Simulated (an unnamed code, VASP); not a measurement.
# Tm: VASP beside the unnamed code

Wanted: the spread between two codes on one cell, functional and k mesh. The cell is taken from a series of runs on this material, whose earlier steps may have relaxed, scaled, displaced or heated it; both programs get it as it stands.

Program: the unnamed code. Level of theory: plane waves, with VASP 6.6.1 beside it; single point at PBE and single point at RPBE with D4. Results are calculated unless marked as measured.

In doubt: a part-filled 4f shell, where there is one, can sit in one of many states, so energies may not be the lowest and differences between runs may mislead; derivatives with an open 4f shell can jump between states, which bears on forces and vibrations.

## 1. The structure

The structure is hexagonal, space group P6_3/mmc (No. 194). Conventional cell: a = 3.538 Å, b = 3.538 Å, c = 5.555 Å, α = 90.00°, β = 90.00°, γ = 120.00°. Tm has 12 Tm at 3.45 to 3.54 Å nearest.

Structure file:

```cif
data_structure
_symmetry_space_group_name_H-M 'P6_3/mmc'
_symmetry_Int_Tables_number 194
_cell_length_a 3.5375
_cell_length_b 3.5375
_cell_length_c 5.5546
_cell_angle_alpha 90.000
_cell_angle_beta 90.000
_cell_angle_gamma 120.000
_cell_volume 60.20
loop_
_atom_site_label
_atom_site_type_symbol
_atom_site_symmetry_multiplicity
_atom_site_Wyckoff_symbol
_atom_site_fract_x
_atom_site_fract_y
_atom_site_fract_z
_atom_site_occupancy
Tm1 Tm 2 c 0.66667 0.33333 0.75000 1
```

## 2. The unnamed code: single point, PBE

The unnamed code runs on its default PAW (the set named soft_2) files.

A single point gives forces, pressure and levels at one fixed geometry, so differences don't come from the geometry; what else differs is listed under the comparison.

File input.yaml:

```yaml
crystal:
  lattice:
    - [3.5375, 0.0, 0.0]
    - [-1.76875, 3.0635648659, 0.0]
    - [0.0, 0.0, 5.5546]
  atoms:
    - { symbol: Tm, position: [0.6666666667, 0.3333333333, 0.75], spin: 2.0 }
    - { symbol: Tm, position: [0.3333333333, 0.6666666667, 0.25], spin: 2.0 }
hamiltonian:
  xc: pbe
  pseudopotentials: { kind: paw }
magnetization:
  spin_polarized: true
kpoints:
  mp_grid: { grid: [9, 9, 5] }
scf:
  occupations: { method: fermi_dirac, width: 0.05 }
  n_extra_bands: 4
output:
  forces: true
  stress: true
  eigenvalues: true
```

On the command line:

```bash
> dft run input.yaml --threads 2 --pin off --max-ram 4608MiB --backend cpu --events-out ev --progress --plain --runs-dir out
```

Numbers of over 12 decimals in the logs are rounded to 6 here.

Log:

```text
Warning: the band count 27 (scf.n_extra_bands) hosts the net moment |M| = 4.0000 μB (N_el = 46) but caps the reachable moment at 2·n_bands − N_el = 8.0000 μB, below the 30 bands that the automatic rule leaves for it — a moment growing past the seed, or the majority channel's smearing tail, pins there with fewer empty majority states than that count leaves; raise or omit scf.n_extra_bands unless the cap is intended
Warning: where this run starts from atoms, the 4f shell of Tm (site 0, from 0) starts with a moment of 1.50 μB, by Hund's first rule and in the place of the 2.00 μB that the deck gives it, the electrons of either spin spread evenly over its orbitals. The first iterations hold it so, then one of them chooses the order of the orbitals in the run's own bands; that SCF has its whole band count from the start. From atoms the spins of two such shells start parallel, and a state with them opposed can lie lower; the other sense is tried behind the close alone, where the run goes by scf.lower_state_search: [rest of the remark cut]
Warning: where this run starts from atoms, the 4f shell of Tm (site 1, from 0) starts with a moment of 1.50 μB, by Hund's first rule and in the place of the 2.00 μB that the deck gives it, the electrons of either spin spread evenly over its orbitals. The first iterations hold it so, then one of them chooses the order of the orbitals in the run's own bands; that SCF has its whole band count from the start. From atoms the spins of two such shells start parallel, and a state with them opposed can lie lower; the other sense is tried behind the close alone, where the run goes by scf.lower_state_search: [rest of the remark cut]
scf.n_extra_bands = 4 over 23 filled bands (N_el = 46.0): the run solves 27 bands
Engine: dft, aarch64-unknown-linux-gnu
Pseudopotentials: kind: paw
Pseudopotential: Tm, paw, valence charge 23, recommended cutoff 420 eV (normal), Tm.paw
Functional definition: PBE
  parameter kappa = 0.804
  parameter beta = 0.066725
  exchange = pbe_x(kappa = kappa, mu = beta*pi^2/3)
  correlation = pbe_c(beta = beta)
Crystal: 2 atoms, lattice volume = 60.197 Å³
Basis set: ecut = 420 eV, 1141 PW (Γ), exchange–correlation on 48×48×80 points (8 copies of the dense FFT grid, shifted against one another)
Bands: 27, of which v1, the nominal top of the filled ones, is band 23 counted from 1 (22 counted from 0)
Symmetry: 24 space group operations
Space group: P63/mmc (ITA 194), of the structure as read, at distance tolerance 3.9e-5 Å
Magnetic group: BNS 194.263 (UNI 1493), of the structure as read, at distance tolerance 3.9e-5 Å
k-points: 36 of 405
Non-local potential: Tm, projectors of the file, l = 0: 3, l = 1: 2, l = 2: 2, l = 3: 3
PAW form: soft (Blöchl's): semilocal exchange-correlation on the pseudo side does not see the compensation charge
PAW one-centre angular grid: Tm, 590 points (default); XC on 64 Gauss nodes
Initial density: superposition of atomic densities (chi_scale 0.1, normalization cell)
Initial wavefunctions: pseudopotential atomic-orbital guess
Functional: x = pbe(κ = 0.804, μ = 0.219515), c = pbe(β = 0.066725)
iter 1 solved again at ethr=2.98e-3 eV; its pass at ethr=3.10e-3 eV (dr2=1.37e0 eV) is discarded
SCF iter   1: F=—  HF=-25822.911609 eV  |F-HF|=—  |Δ(HF+E_count)|=         —  Δρ=2.37e-2 (↑2.37e-2 ↓5.61e-3)  dr2=3.27e-1  dr2_m=6.40e-2  M=2.646 μB ∫|m|=2.799 μB  β_m=0.30  ethr=2.98e-3  ⟨swp⟩=1.0  Hψ=11211  notcnv=0
preconditioner: auto → Kerker (q_TF=auto, 2.609 Å⁻¹)  [metal: Δε(μ)=0.001 eV  Ē_g=8.013 eV  σ=0.050 eV  W_gap=0.00  n_scr=22 (ndim 8)  ℏωp=31.0 eV  f_vac=0.000  D(μ)=33.07/eV (n_scr^D=1000)]
spin=Collinear: Kerker preconditioning applied to the charge; magnetization (m = ρ↑ − ρ↓) channel mixes plain (no charge-response kernel on spin).
SCF iter   2: F=—  HF=-25822.940291 eV  |F-HF|=—  |Δ(HF+E_count)|=   2.87e-2  Δρ=1.26e-2 (↑1.26e-2 ↓5.94e-3)  dr2=6.57e-2  dr2_m=4.02e-2  M=2.613 μB ∫|m|=2.787 μB  β_m=0.40  ethr=7.12e-4  ⟨swp⟩=3.0  Hψ=3844  notcnv=0
SCF iter   3: F=—  HF=-25822.889396 eV  |F-HF|=—  |Δ(HF+E_count)|=   5.09e-2  Δρ=8.86e-3 (↑8.86e-3 ↓3.45e-3)  dr2=4.30e-2  dr2_m=1.64e-2  M=2.550 μB ∫|m|=2.792 μB  β_m=0.49  ethr=1.43e-4  ⟨swp⟩=2.7  Hψ=4037  notcnv=0
SCF iter   4: F=—  HF=-25823.018747 eV  |F-HF|=—  |Δ(HF+E_count)|=   1.29e-1  Δρ=5.34e-3 (↑1.59e-3 ↓5.34e-3)  dr2=1.04e-2  dr2_m=3.69e-3  M=2.431 μB ∫|m|=2.779 μB  β_m=0.75  ethr=9.34e-5  ⟨swp⟩=2.0  Hψ=3301  notcnv=0
[...]
SCF iter  15: F=—  HF=-25823.042330 eV  |F-HF|=—  |Δ(HF+E_count)|=   4.78e-5  Δρ=1.43e-4 (↑4.83e-5 ↓1.43e-4)  dr2=1.68e-6  dr2_m=4.12e-6  M=2.158 μB ∫|m|=2.967 μB  β_m=0.84  ethr=2.71e-7  ⟨swp⟩=2.8  Hψ=4284  notcnv=0
SCF iter  16: F=—  HF=-25823.042384 eV  |F-HF|=—  |Δ(HF+E_count)|=   5.38e-5  Δρ=4.90e-5 (↑1.38e-5 ↓4.90e-5)  dr2=1.29e-6  dr2_m=2.00e-7  M=2.157 μB ∫|m|=2.972 μB  β_m=0.92  ethr=3.66e-9  ⟨swp⟩=3.5  Hψ=5846  notcnv=0
SCF iter  17: F=—  HF=-25823.042387 eV  |F-HF|=—  |Δ(HF+E_count)|=   2.40e-6  Δρ=9.45e-6 (↑3.97e-6 ↓9.45e-6)  dr2=3.62e-8  dr2_m=1.24e-8  M=2.157 μB ∫|m|=2.971 μB  β_m=0.96  ethr=2.81e-9  ⟨swp⟩=3.1  Hψ=4451  notcnv=0
SCF iter  18: F=—  HF=-25823.042387 eV  |F-HF|=—  |Δ(HF+E_count)|=   1.69e-7  Δρ=4.48e-6 (↑1.09e-6 ↓4.48e-6)  dr2=3.38e-9  dr2_m=3.54e-9  M=2.157 μB ∫|m|=2.970 μB  β_m=0.98  ethr=7.88e-11  ⟨swp⟩=3.1  Hψ=5315  notcnv=0
SCF iter  19: F=—  HF=-25823.042387 eV  |F-HF|=—  |Δ(HF+E_count)|=   3.75e-8  Δρ=1.51e-5 (↑7.52e-7 ↓1.51e-5)  dr2=7.40e-8  dr2_m=3.16e-8  M=2.157 μB ∫|m|=2.970 μB  β_m=0.99  ethr=7.34e-12  ⟨swp⟩=3.8  Hψ=9972  notcnv=0
[...]
SCF 1 converged in 20 iterations: F = -25823.042387 eV  dr2 = 1.70e-8
  greatest PAW one-centre occupation: 0.997 electrons in one spin orbital (limit 2), on the Tm atom at site 1 (counted from 0), in its partial waves of l = 0
Symmetry: 4 space group operations
k-points: 115 of 405
[...]
spin=Collinear: Kerker preconditioning applied to the charge; magnetization (m = ρ↑ − ρ↓) channel mixes plain (no charge-response kernel on spin).
[...]
iteration 7: the lowest order of the open f orbitals that was found in this iteration's bands is taken; the next order that was found lies 16 meV over it there
[...]
SCF iter  12: F=—  HF=-25823.055840 eV  |F-HF|=—  |Δ(HF+E_count)|=   8.24e-4  Δρ=1.22e-3 (↑2.07e-4 ↓1.22e-3)  dr2=5.80e-4  dr2_m=2.67e-4  M=2.224 μB ∫|m|=2.879 μB  β_m=0.69  ethr=1.28e-6  ⟨swp⟩=3.0  Hψ=16222  notcnv=0
SCF iter  13: F=—  HF=-25823.056817 eV  |F-HF|=—  |Δ(HF+E_count)|=   9.77e-4  Δρ=1.90e-4 (↑9.85e-5 ↓1.90e-4)  dr2=4.13e-5  dr2_m=5.60e-6  M=2.233 μB ∫|m|=2.905 μB  β_m=0.81  ethr=1.26e-6  ⟨swp⟩=3.2  Hψ=15903  notcnv=0
SCF iter  14: F=—  HF=-25823.056831 eV  |F-HF|=—  |Δ(HF+E_count)|=   1.34e-5  Δρ=5.14e-5 (↑4.90e-5 ↓5.14e-5)  dr2=5.79e-6  dr2_m=1.88e-7  M=2.235 μB ∫|m|=2.909 μB  β_m=0.90  ethr=8.99e-8  ⟨swp⟩=2.4  Hψ=13933  notcnv=0
SCF iter  15: F=—  HF=-25823.056837 eV  |F-HF|=—  |Δ(HF+E_count)|=   6.22e-6  Δρ=5.75e-5 (↑2.23e-5 ↓5.75e-5)  dr2=2.03e-6  dr2_m=2.19e-7  M=2.235 μB ∫|m|=2.907 μB  β_m=0.95  ethr=1.26e-8  ⟨swp⟩=2.0  Hψ=11787  notcnv=0
SCF iter  16: F=—  HF=-25823.056841 eV  |F-HF|=—  |Δ(HF+E_count)|=   3.74e-6  Δρ=1.22e-5 (↑2.44e-6 ↓1.22e-5)  dr2=3.49e-8  dr2_m=1.93e-8  M=2.235 μB ∫|m|=2.905 μB  β_m=0.98  ethr=4.41e-9  ⟨swp⟩=3.2  Hψ=16262  notcnv=0
SCF iter  17: F=—  HF=-25823.056842 eV  |F-HF|=—  |Δ(HF+E_count)|=   9.05e-7  Δρ=1.19e-5 (↑2.65e-6 ↓1.19e-5)  dr2=4.95e-8  dr2_m=1.50e-8  M=2.235 μB ∫|m|=2.905 μB  β_m=0.99  ethr=7.59e-11  ⟨swp⟩=3.1  Hψ=16785  notcnv=0
SCF iter  18: F=—  HF=-25823.056844 eV  |F-HF|=—  |Δ(HF+E_count)|=   2.20e-6  Δρ=7.15e-6 (↑3.86e-6 ↓7.15e-6)  dr2=5.10e-8  dr2_m=4.63e-9  M=2.235 μB ∫|m|=2.905 μB  β_m=0.99  ethr=7.59e-11  ⟨swp⟩=3.9  Hψ=20059  notcnv=0
SCF iter  19: F=—  HF=-25823.056844 eV  |F-HF|=—  |Δ(HF+E_count)|=   4.14e-7  Δρ=3.87e-6 (↑2.23e-6 ↓3.87e-6)  dr2=7.00e-9  dr2_m=2.56e-9  M=2.235 μB ∫|m|=2.905 μB  β_m=1.00  ethr=7.59e-11  ⟨swp⟩=3.1  Hψ=15887  notcnv=0
SCF iter  20: F=—  HF=-25823.056844 eV  |F-HF|=—  |Δ(HF+E_count)|=   5.39e-8  Δρ=2.54e-6 (↑9.31e-7 ↓2.54e-6)  dr2=3.60e-9  dr2_m=6.80e-10  M=2.235 μB ∫|m|=2.905 μB  β_m=1.00  ethr=1.52e-11  ⟨swp⟩=3.1  Hψ=16812  notcnv=0
SCF iter  21: F=-25823.056844 eV  HF=-25823.056844 eV  |F-HF|=7.76e-8  |Δ(HF+E_count)|=   1.88e-8  Δρ=1.33e-5 (↑1.16e-6 ↓1.33e-5)  dr2=7.47e-8  dr2_m=2.15e-8  M=2.235 μB ∫|m|=2.905 μB  ethr=7.83e-12  ⟨swp⟩=2.4  Hψ=28142  notcnv=0
SCF 2 converged in 21 iterations: F = -25823.056844 eV  dr2 = 7.47e-8
SCF converged after 21 iterations
Magnetization: 2.2352 μB (24.1176 up, 21.8824 down)
Absolute magnetization: 2.8981 μB (∫|ρ↑−ρ↓|, with the PAW one-centre terms)
Spin contamination: 0.2813 ħ² per cell (⟨S²⟩ above its minimum at these occupations)
Per-site moments (μB) at R_I (Å): [(1.214977, 1.422060), (1.214977, 1.422060)]
Free energy (F): -25823.056844 eV
Harris-Foulkes:  -25823.056844 eV  (|F-HF|=7.76e-8)
Internal energy: -25822.905355 eV  (E = F + TS)
E sigma→0 (E₀):  -25822.981100 eV
Entropy (-TS):   -0.151489 eV (-75.745 meV/atom)
Fermi energy:    12.531521 eV
--- Per-component energies (eV) ---
  E_band       = 64.966547
  E_kinetic    = 711.979767
  E_local      = -12024.511134  (includes V_loc(G=0)·N_el)
  E_nonlocal   = 2974.399903
  E_hartree    = 5044.364159
  E_xc         = -334.966092
  E_vxc        = -394.370939  (∫ρ·V_xc dr)
  E_paw        = -15123.120288  (= ΣΔE_a)
  E_vpaw       = -1291.297524  (= ΣTr[D̂ρ^β])
  E_aug_tail   = 0.000001  (compensation charges beyond the density's cutoff)
  E_ewald      = -7071.051671
  E_smearing   = -0.151489  (= −TS)
  E_closure    = 0.000000  (closes the sum)
  Σ components = -25823.056844   (vs F -25823.056844, Δ=0.00e0)
--- Forces (eV/Å), atoms counted from 1 ---
  atom   1  Tm    -0.01093965    -0.00631601    -0.00852825
  atom   2  Tm     0.01093965     0.00631601     0.00852825
  max |Σ_I F_I| component: 1.73e-18 eV/Å
--- Stress (GPa, compression-positive) ---
        2.760598       0.042778      -0.067990
        0.042778       2.711202      -0.039254
       -0.068079      -0.039306       5.060448
  P = ⅓ Tr σ = 3.5107 GPa (35.107 kbar)
--- Band table (eV; the first three rows and the last of 230) ---
  k-point 0 ↑: bands = [... 19 lower, 11.3855, 11.4280, 11.4382, 11.4468, 11.4555, 13.9002, 15.3404, 15.3484]
  k-point 1 ↑: bands = [... 19 lower, 11.3980, 11.4282, 11.4326, 11.4538, 11.4633, 13.8353, 15.1997, 15.2073]
  k-point 2 ↑: bands = [... 19 lower, 11.4177, 11.4242, 11.4421, 11.4570, 11.4661, 14.0788, 14.7447, 15.1580]
  k-point 114 ↓: bands = [... 19 lower, 12.4550, 12.4859, 12.5502, 12.5748, 12.5824, 13.1503, 13.2216, 14.2804]
```

The job ended after 57 s (2 threads of Arm Neoverse V2, shared host; peak memory 0.49 GiB).

The run ends at a pressure of 3.51 GPa, with forces up to 0.015 eV/Å.

[end of part 1 of 2]

[Lines on the potential files, build, host, timing and source positions are cut from VASP's logs without a mark.]

[Logs are printed without paths, hosts, clocks, repeated set-up lines and the standing remarks that a program may print on its own settings, such as how far it seeks lower states.]

[Hosts, paths, dates, database ids (printed as entryN), source tags and the programs' standing remarks are cut or masked in the printed files.]
